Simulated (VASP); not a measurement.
# PbO (P4/nmm) in VASP: further runs

Runs on PbO. Level: PBE. Tasks: single point.

Everything below comes from runs of VASP 6.6.1. Logs are shortened: lines on timing, memory, paths and dates and some standing lists are left out, and cuts for length are marked.

## Step 1: The cell of the first run

It takes space group P4/nmm (No. 129, tetragonal). Conventional cell: a = 3.990 Å, b = 3.990 Å, c = 4.760 Å, α = 90.00°, β = 90.00°, γ = 90.00°. Within 3.1 Å of Pb (site symmetry 4mm) lie 4 O at 2.33 Å. Within 3.1 Å of O (site symmetry -4m2) lie 4 Pb at 2.33 Å and 4 O at 2.82 Å.

## Step 2: Single point, PBE

Input file INCAR:

```
SYSTEM = PbO
PREC = Accurate
ENCUT = 520
EDIFF = 1E-6
ISMEAR = 0
SIGMA = 0.01
LREAL = .FALSE.
LASPH = .TRUE.
NELM = 80
ALGO = Normal
ISIF = 2
LWAVE = .FALSE.
LCHARG = .FALSE.
GGA = PE
NBANDS = 28
LUSENCCL = .FALSE.
```

Input file KPOINTS:

```
Automatic mesh
0
G
  4 4 3
  0 0 0
```

Input file POSCAR:

```
PbO
1.0
    3.9900000000      0.0000000000      0.0000000000
    0.0000000000      3.9900000000      0.0000000000
    0.0000000000      0.0000000000      4.7600000000
Pb O
2 2
Direct
    0.0000000000      0.5000000000      0.2788655462
    0.5000000000      0.0000000000      0.7736554622
    0.0000000000      0.0000000000      0.0262605042
    0.5000000000      0.5000000000      0.0262605042
```

Potentials or basis: VASP PAW PBE potentials, release 64 (Pb_d, O).

Command:

```bash
$ cat potpaw_PBE.64/Pb_d/POTCAR potpaw_PBE.64/O/POTCAR > POTCAR
$ mpirun -np 1 vasp_std > vasp.out
```

OUTCAR:

```text
SYSTEM = PbO
   PREC = Accurate
   ENCUT = 520
   EDIFF = 1E-6
   ISMEAR = 0
   LREAL = .FALSE.
   LASPH = .TRUE.
   NELM = 80
   ISIF = 2
   GGA = PE

 ion  position               nearest neighbor table
   1  0.000  0.500  0.279-   3 2.33   4 2.33   3 2.33   4 2.33   2 3.68   2 3.68   2 3.68   2 3.68
                             2 3.71   2 3.71   2 3.71   2 3.71
   2  0.500  0.000  0.774-   3 2.33   4 2.33   4 2.33   3 2.33   1 3.68   1 3.68   1 3.68   1 3.68
                             1 3.71   1 3.71   1 3.71   1 3.71
   3  0.000  0.000  0.026-   1 2.33   1 2.33   2 2.33   2 2.33
   4  0.500  0.500  0.026-   1 2.33   1 2.33   2 2.33   2 2.33

  LATTYP: Found a simple tetragonal cell.
 ALAT       =     3.9900000000
 C/A-ratio  =     1.1929824561

  Lattice vectors:

 A1 = (   3.9900000000,   0.0000000000,   0.0000000000)
 A2 = (   0.0000000000,   3.9900000000,   0.0000000000)
 A3 = (   0.0000000000,   0.0000000000,   4.7600000000)

Analysis of symmetry for initial positions (statically):
=====================================================================
 Subroutine PRICEL returns:
 Original cell was already a primitive cell.

 Routine SETGRP: Setting up the symmetry group for a
 simple tetragonal supercell.

 Subroutine GETGRP returns: Found 16 space group operations
 (whereof  4 operations were pure point group operations)
 out of a pool of 16 trial point group operations.

The static configuration has the point symmetry C_2v.
 The point group associated with its full space group is D_4h.

Analysis of symmetry for dynamics (positions and initial velocities):
=====================================================================
 Subroutine PRICEL returns:
 Original cell was already a primitive cell.

 Routine SETGRP: Setting up the symmetry group for a
 simple tetragonal supercell.

 Subroutine GETGRP returns: Found 16 space group operations
 (whereof  4 operations were pure point group operations)
 out of a pool of 16 trial point group operations.

The dynamic configuration has the point symmetry C_2v.
 The point group associated with its full space group is D_4h.

 Subroutine INISYM returns: Found 16 space group operations
 (whereof  4 operations are pure point group operations),
 and found     1 'primitive' translations

----------------------------------------------------------------------------------------

                                     Primitive cell

  volume of cell :      75.7797

  direct lattice vectors                    reciprocal lattice vectors
     3.990000000  0.000000000  0.000000000     0.250626566  0.000000000  0.000000000
     0.000000000  3.990000000  0.000000000     0.000000000  0.250626566  0.000000000
     0.000000000  0.000000000  4.760000000     0.000000000  0.000000000  0.210084034

  length of vectors
     3.990000000  3.990000000  4.760000000     0.250626566  0.250626566  0.210084034

  position of ions in fractional coordinates (direct lattice)
     0.000000000  0.500000000  0.278865546
     0.500000000  0.000000000  0.773655462
     0.000000000  0.000000000  0.026260504
     0.500000000  0.500000000  0.026260504

  ion indices of the primitive-cell ions
   primitive index   ion index
                 1           1
                 2           2
                 3           3
                 4           4

----------------------------------------------------------------------------------------

 KPOINTS: Automatic mesh

Automatic generation of k-mesh.
 Grid dimensions read from file:
 generate k-points for:    4    4    3

 Generating k-lattice:

  Cartesian coordinates                     Fractional coordinates (reciprocal lattice)
     0.062656642  0.000000000  0.000000000     0.250000000  0.000000000  0.000000000
     0.000000000  0.062656642  0.000000000     0.000000000  0.250000000  0.000000000
     0.000000000  0.000000000  0.070028011     0.000000000  0.000000000  0.333333333

  Length of vectors
     0.062656642  0.062656642  0.070028011

  Shift w.r.t. Gamma in fractional coordinates (k-lattice)
     0.000000000  0.000000000  0.000000000

 Subroutine IBZKPT returns following result:
 ===========================================

 Found     12 irreducible k-points:

 Following reciprocal coordinates:
            Coordinates               Weight
  0.000000  0.000000  0.000000      1.000000
  0.250000  0.000000  0.000000      4.000000
  0.500000  0.000000  0.000000      2.000000
  0.250000  0.250000  0.000000      4.000000
  0.500000  0.250000  0.000000      4.000000
  0.500000  0.500000  0.000000      1.000000
  0.000000  0.000000  0.333333      2.000000
  0.250000  0.000000  0.333333      8.000000
  0.500000  0.000000  0.333333      4.000000
  0.250000  0.250000  0.333333      8.000000
  0.500000  0.250000  0.333333      8.000000
  0.500000  0.500000  0.333333      2.000000
   k-points           NKPTS =     12   k-points in BZ     NKDIM =     12   number of bands    NBANDS=     28
   number of dos      NEDOS =    301   number of ions     NIONS =      4
   total plane-waves  NPLWV =  32400
   dimension x,y,z NGX =    30 NGY =   30 NGZ =   36
   dimension x,y,z NGXF=    60 NGYF=   60 NGZF=   72
   ions per type =               2   2
   NGX,Y,Z   is equivalent  to a cutoff of  12.50, 12.50, 12.57 a.u.
   NGXF,Y,Z  is equivalent  to a cutoff of  25.00, 25.00, 25.15 a.u.
 SYSTEM =  PbO
   PREC   = accura    normal or accurate (medium, high low for compatibility)
   ISTART =      0    job   : 0-new  1-cont  2-samecut
   ICHARG =      2    charge: 1-file 2-atom 10-const
   ISPIN  =      1    spin polarized calculation?
   LNONCOLLINEAR =      F non collinear calculations
   LSORBIT =      F    spin-orbit coupling
   LASPH  =      T    aspherical Exc in radial PAW
   ENCUT  =  520.0 eV  38.22 Ry    6.18 a.u.   7.42  7.42  8.85*2*pi/ulx,y,z
   NELM   =     80;   NELMIN=  2; NELMDL= -5     # of ELM steps
   EDIFF  = 0.1E-05   stopping-criterion for ELM
   LREAL  =      F    real-space projection
   EDIFFG = 0.1E-04   stopping-criterion for IOM
   NSW    =      0    number of steps for IOM
   IBRION =     -1    ionic relax: 0-MD 1-quasi-New 2-CG
   NFREE  =      0    steps in history (QN), initial steepest desc. (CG)
   ISIF   =      2    stress and relaxation
   ISYM   =      2    0-nonsym 1-usesym 2-fastsym
   POTIM  = 0.5000    time-step for ionic-motion
   TEBEG  =    0.0;   TEEND  =   0.0 temperature during run
   PSTRESS=    0.0 pullay stress
   NELECT =      40.0000    total number of electrons
   NUPDOWN=      -1.0000    fix difference up-down
   EMIN   =  10.00;   EMAX   =-10.00  energy-range for DOS
   EFERMI =   0.00;   METHOD = LEGACY
   ISMEAR =     0;   SIGMA  =   0.01  broadening in eV -4-tet -1-fermi 0-gaus
   EFERMI_NEDOS =   21; number of points for ismear=-14 and -15
   IALGO  =     38    algorithm
   IMIX   =      4    mixing-type and parameters
     AMIX     =   0.40;   BMIX     =  1.00
     AMIX_MAG =   1.60;   BMIX_MAG =  1.00
  volume/ion in A,a.u.               =      18.94       127.85
  Fermi-wavevector in a.u.,A,eV,Ry     =   1.323053  2.500208 23.816580  1.750469
  Thomas-Fermi vector in A             =   2.452689
   LORBIT       =      0    0 simple, 1 ext, 2 COOP (PROOUT), +10 PAW based schemes
   GGA     = PE    functional components
   LHFCALC =     F    Hartree Fock is set to
   AEXX    =    0.0000 exact exchange contribution
   IVDW    =     0    specifies the selected vdW correction
   LEPSILON=     F    determine dielectric tensor
   LRPA    =     F    only Hartree local field effects (RPA)
 non-spin polarized calculation
 Gauss-broadening in eV      SIGMA  =   0.01
  energy-cutoff  :      520.00
  volume of cell :       75.78
 maximum number of plane-waves:      2081
 NGX is ok and might be reduce to    30
   NGX = 15   NGY = 15   NGZ = 17

 number of electron      39.9999999 magnetization

 Free energy of the ion-electron system (eV)
  ---------------------------------------------------
  ext. energy  EPLUGINS =         0.00000000
  ---------------------------------------------------
  free energy    TOTEN  =       -21.35414340 eV

  energy without entropy =      -21.35414340  energy(sigma->0) =      -21.35414340

 E-fermi :   5.5816     XC(G=0): -10.1412

 val. band max:        5.5095088558   @ k =   0.0000   0.0000   0.0000
 cond. band min:       6.4660093428   @ k =   0.5000   0.5000   0.0000
 fundamental gap:      0.9565004871
 Fermi energy:         5.5815585029

 k-point     1 :       0.0000    0.0000    0.0000
  band No.  band energies     occupation
      1     -12.7179      2.00000
      2     -12.2101      2.00000
      3     -10.4840      2.00000
      4     -10.4840      2.00000
      5     -10.4297      2.00000
      6     -10.3782      2.00000
[... 20 lines left out ...]
     27      13.0476      0.00000
     28      13.4821      0.00000

 k-point     2 :       0.2500    0.0000    0.0000
  band No.  band energies     occupation
      1     -12.5955      2.00000
      2     -12.2480      2.00000
      3     -10.4551      2.00000
      4     -10.4467      2.00000
      5     -10.3808      2.00000
      6     -10.3542      2.00000
[... 20 lines left out ...]
     27      13.3767      0.00000
     28      16.2654      0.00000

 k-point     3 :       0.5000    0.0000    0.0000
  band No.  band energies     occupation
      1     -12.3839      2.00000
      2     -12.3839      2.00000
      3     -10.3868      2.00000
      4     -10.3868      2.00000
      5     -10.3614      2.00000
      6     -10.3614      2.00000
[... 20 lines left out ...]
     27      14.4915      0.00000
     28      14.4915      0.00000

 k-point     4 :       0.2500    0.2500    0.0000
  band No.  band energies     occupation
      1     -12.5112      2.00000
      2     -12.2756      2.00000
      3     -10.4516      2.00000
      4     -10.3842      2.00000
      5     -10.3546      2.00000
      6     -10.3340      2.00000
[... 206 lines left out ...]
     27      15.7692      0.00000
     28      16.4327      0.00000

 k-point    11 :       0.5000    0.2500    0.3333
  band No.  band energies     occupation
      1     -12.3781      2.00000
      2     -12.3781      2.00000
      3     -10.4081      2.00000
      4     -10.4081      2.00000
      5     -10.3221      2.00000
      6     -10.3221      2.00000
[... 20 lines left out ...]
     27      16.1452      0.00000
     28      16.1452      0.00000

 k-point    12 :       0.5000    0.5000    0.3333
  band No.  band energies     occupation
      1     -12.3644      2.00000
      2     -12.3644      2.00000
      3     -10.3611      2.00000
      4     -10.3611      2.00000
      5     -10.3114      2.00000
      6     -10.3114      2.00000
[... 20 lines left out ...]
     27      16.5339      0.00000
     28      16.5339      0.00000

------------------------ aborting loop because EDIFF is reached ----------------------------------------

  FORCE on cell =-STRESS in cart. coord.  units (eV):
  Direction    XX          YY          ZZ          XY          YZ          ZX
  --------------------------------------------------------------------------------------
  -------------------------------------------------------------------------------------
  Total        2.1200746      2.1200746      1.5884345      0.0000000      0.0000000      0.0000000
  in kB       44.8238327     44.8238327     33.5835927      0.0000000      0.0000000      0.0000000
  external PRESSURE =      41.0770860 kB  Pullay stress =       0.0000000 kB

 VOLUME and BASIS-vectors are now :
 -----------------------------------------------------------------------------
  energy-cutoff  :      520.00
  volume of cell :       75.78
      direct lattice vectors                 reciprocal lattice vectors
     3.990000000  0.000000000  0.000000000     0.250626566  0.000000000  0.000000000
     0.000000000  3.990000000  0.000000000     0.000000000  0.250626566  0.000000000
     0.000000000  0.000000000  4.760000000     0.000000000  0.000000000  0.210084034

 POSITION                                       TOTAL-FORCE (eV/Angst)
 -----------------------------------------------------------------------------------
      0.00000      1.99500      1.32740        -0.000000      0.000000     -0.126878
      1.99500      0.00000      3.68260         0.000000     -0.000000      0.126878
      0.00000      0.00000      0.12500         0.000000      0.000000      0.000000
      1.99500      1.99500      0.12500         0.000000      0.000000     -0.000000
 -----------------------------------------------------------------------------------
    total drift:                                0.000000      0.000000      0.000020

  FREE ENERGIE OF THE ION-ELECTRON SYSTEM (eV)
  ---------------------------------------------------
  free  energy   TOTEN  =       -21.3541434030 eV

  energy  without entropy=      -21.3541434030  energy(sigma->0) =      -21.35414340
```

It took 13 s on 1 × NVIDIA H100 80GB with 1 thread of AMD EPYC 7R13 (Zen 3), shared host; peak memory 1.2 GiB.

Results:

```yaml
Free_energy: -21.3541 eV
Pressure: 4.1 GPa
Largest_force: 0.127 eV/Å
Band_gap_on_the_k_mesh: 0.96 eV (least direct gap 1.87 eV)
```

Forces in eV/Å, atoms in the order of the input:
```
Pb   0.000  0.000 -0.127
Pb   0.000  0.000  0.127
O    0.000  0.000  0.000
O    0.000  0.000  0.000
```

Levels at points of the mesh, in eV from the valence-band top:
```csv
k point,band 16,band 17,band 18,band 19,band 20,band 21,band 22,band 23,band 24,band 25
"(0.00, 0.00, 0.00)",-4.17,-1.60,-1.52,-1.52,0.00,2.77,5.39,5.39,6.23,7.06
"(0.50, 0.00, 0.00)",-3.04,-2.88,-2.88,-1.62,-1.62,3.64,3.64,6.59,6.59,7.15
"(0.50, 0.50, 0.00)",-3.22,-1.55,-1.55,-0.91,-0.91,0.96,0.96,5.44,5.44,8.52
```

Caveat: the k points lie up to 0.44 Å⁻¹ apart; spin-orbit coupling is left out, which moves the levels of the heavy elements. A k mesh can miss the band edges.

[end of part 1 of 2]
